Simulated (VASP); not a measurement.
Set up this calculation in VASP 6.6.1, as the native input.

| Item | Value |
| --- | --- |
| Task | single point |
| Functional | PBE |
| Potentials or basis | VASP PAW PBE potentials, release 64 (Si) |
| Cutoff | 520 eV |
| k mesh | 10 × 10 × 10 |
| Occupations | gaussian, width 0.05 eV |
| Spin | no spin polarisation |
| Dipole correction | no |
| Further INCAR settings | ALGO = Normal; EDIFF = 1e-06; NBANDS = 11 |

The structure of Si lies in POSCAR:

```
Si
1.0
    0.0000000000      2.7719534557      2.9812359416
    2.7719534557      0.0000000000      2.9812359416
    2.7719534557      2.7719534557      0.0000000000
Si
2
Direct
    0.5000000000      0.5000000000      0.5000000000
    0.7500000000      0.7500000000      0.7500000000
```

One way to write it, as run:

INCAR

```
PREC     = Accurate       # precision mode
ENCUT    = 520            # plane-wave cutoff, eV
EDIFF    = 1E-6           # SCF threshold, eV
ISMEAR   = 0              # smearing method
SIGMA    = 0.05           # smearing width, eV
LREAL    = False          # projectors in reciprocal space
LASPH    = True           # aspherical terms in the spheres
NELM     = 60             # most SCF steps
ALGO     = Normal         # electronic algorithm
ISIF     = 2              # what is computed and relaxed
LWAVE    = False          # write WAVECAR
LCHARG   = False          # write CHGCAR
GGA      = PE             # functional
NBANDS   = 11             # bands
```

KPOINTS

```
regular mesh
0
Gamma
  10 10 10
```

Potentials or basis: VASP PAW PBE potentials, release 64 (Si).

Run with:

```sh
$ cat potpaw_PBE.64/Si/POTCAR > POTCAR
$ mpirun -np 1 vasp_std > vasp.out
```

Results of the run:

| Property | Result |
| --- | --- |
| Pressure | -7.9 GPa |
| Band gap on the k mesh | 0.42 eV (least direct gap 1.65 eV) |

Caveat: the cell stands under tension.

Wall time 83 s on 1 thread of Intel Xeon 8259CL, with other jobs on the host, peak memory 0.18 GiB.
